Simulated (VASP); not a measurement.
## ZrC: pressure against volume scale, fitted and tested on a withheld row

System: ZrC, 1 Zr and 1 C in the cell, space group Fm-3m. From the study “ZrC: structure and properties in VASP”.

Method: AM05; plane waves and PAW (Zr_sv, C); AM05; plane waves and PAW (Zr_sv, C) (VASP 6.6.1). Settings shared by all rows: PAW datasets (Zr_sv, C), PAW release PBE 64, 8×8×8 k-mesh, ENCUT 520 eV, ISMEAR 0, SIGMA 0.05 eV. Spin-orbit coupling is left out; it would split some degenerate bands. The k-sampling is coarse for a metal, so the Fermi level, pressures and the shape of the cell carry errors. No search among competing phases was made, and a listed structure need not be the one stable at ambient conditions. All values are for a static lattice at zero temperature.

The table, with one value held back:

| volume scale | pressure (GPa) |
| --- | --- |
| 0.94 | 16.40 |
| 0.96 | 10.37 |
| 0.98 | 4.91 |
| 1 | ? |
| 1.02 | -4.53 |
| 1.04 | -8.60 |
| 1.06 | -12.26 |

Q: Fit the rows given and predict the pressure at volume scale = 1.

**Law.** The bulk modulus is B = −dP/d ln V, and it changes with volume, so the pressure is fitted as a parabola in u = ln(V/1). In symbols, P = c0 + c1 u + c2 u², with pressure in GPa.

**Fit.** Least squares on 6 rows gives c0 = -0.048868, c1 = -236.607 and c2 = 468.112.

| volume scale | u | computed | fit | computed − fit |
| --- | --- | --- | --- | --- |
| 0.94 | -0.061875 | 16.40 | 16.383 | 0.017 |
| 0.96 | -0.040822 | 10.37 | 10.390 | -0.020 |
| 0.98 | -0.020203 | 4.91 | 4.922 | -0.012 |
| 1.02 | 0.019803 | -4.53 | -4.551 | 0.021 |
| 1.04 | 0.039221 | -8.60 | -8.609 | 0.009 |
| 1.06 | 0.058269 | -12.26 | -12.246 | -0.014 |

At V = 1, where u = 0, the slope gives B = −dP/d ln V = 237 GPa. The fit crosses zero pressure at u = -2.1e-4, V = 0.9998.

**Prediction.** At volume scale = 1, u = 0, so the law predicts -0.049 GPa. The computed value is -0.05 GPa, within one unit of its last digit of the prediction. The row lies between fitted rows, so this is an interpolation. The miss is of the size of the rounding of the printed values.

Wall times in the study that this comes from, which may hold more runs than are used here (VASP, SCF, AM05, ZrC, 2 atoms, k-mesh 8×8×8, cutoff 520 eV): 4 runs, 3.6 to 5.4 s each, on 2 MPI ranks of Intel Xeon 6975P-C (Granite Rapids), shared host.

[Hosts, paths, dates, database ids (printed as entryN), source tags and the programs' standing remarks are cut or masked in the printed files.]

[A measured line is paired with the nearest computed mode of its activity, which favours agreement.]

[In band tables of VASP the shares of atoms and orbitals are scaled to a sum of 1 inside the atoms' spheres.]
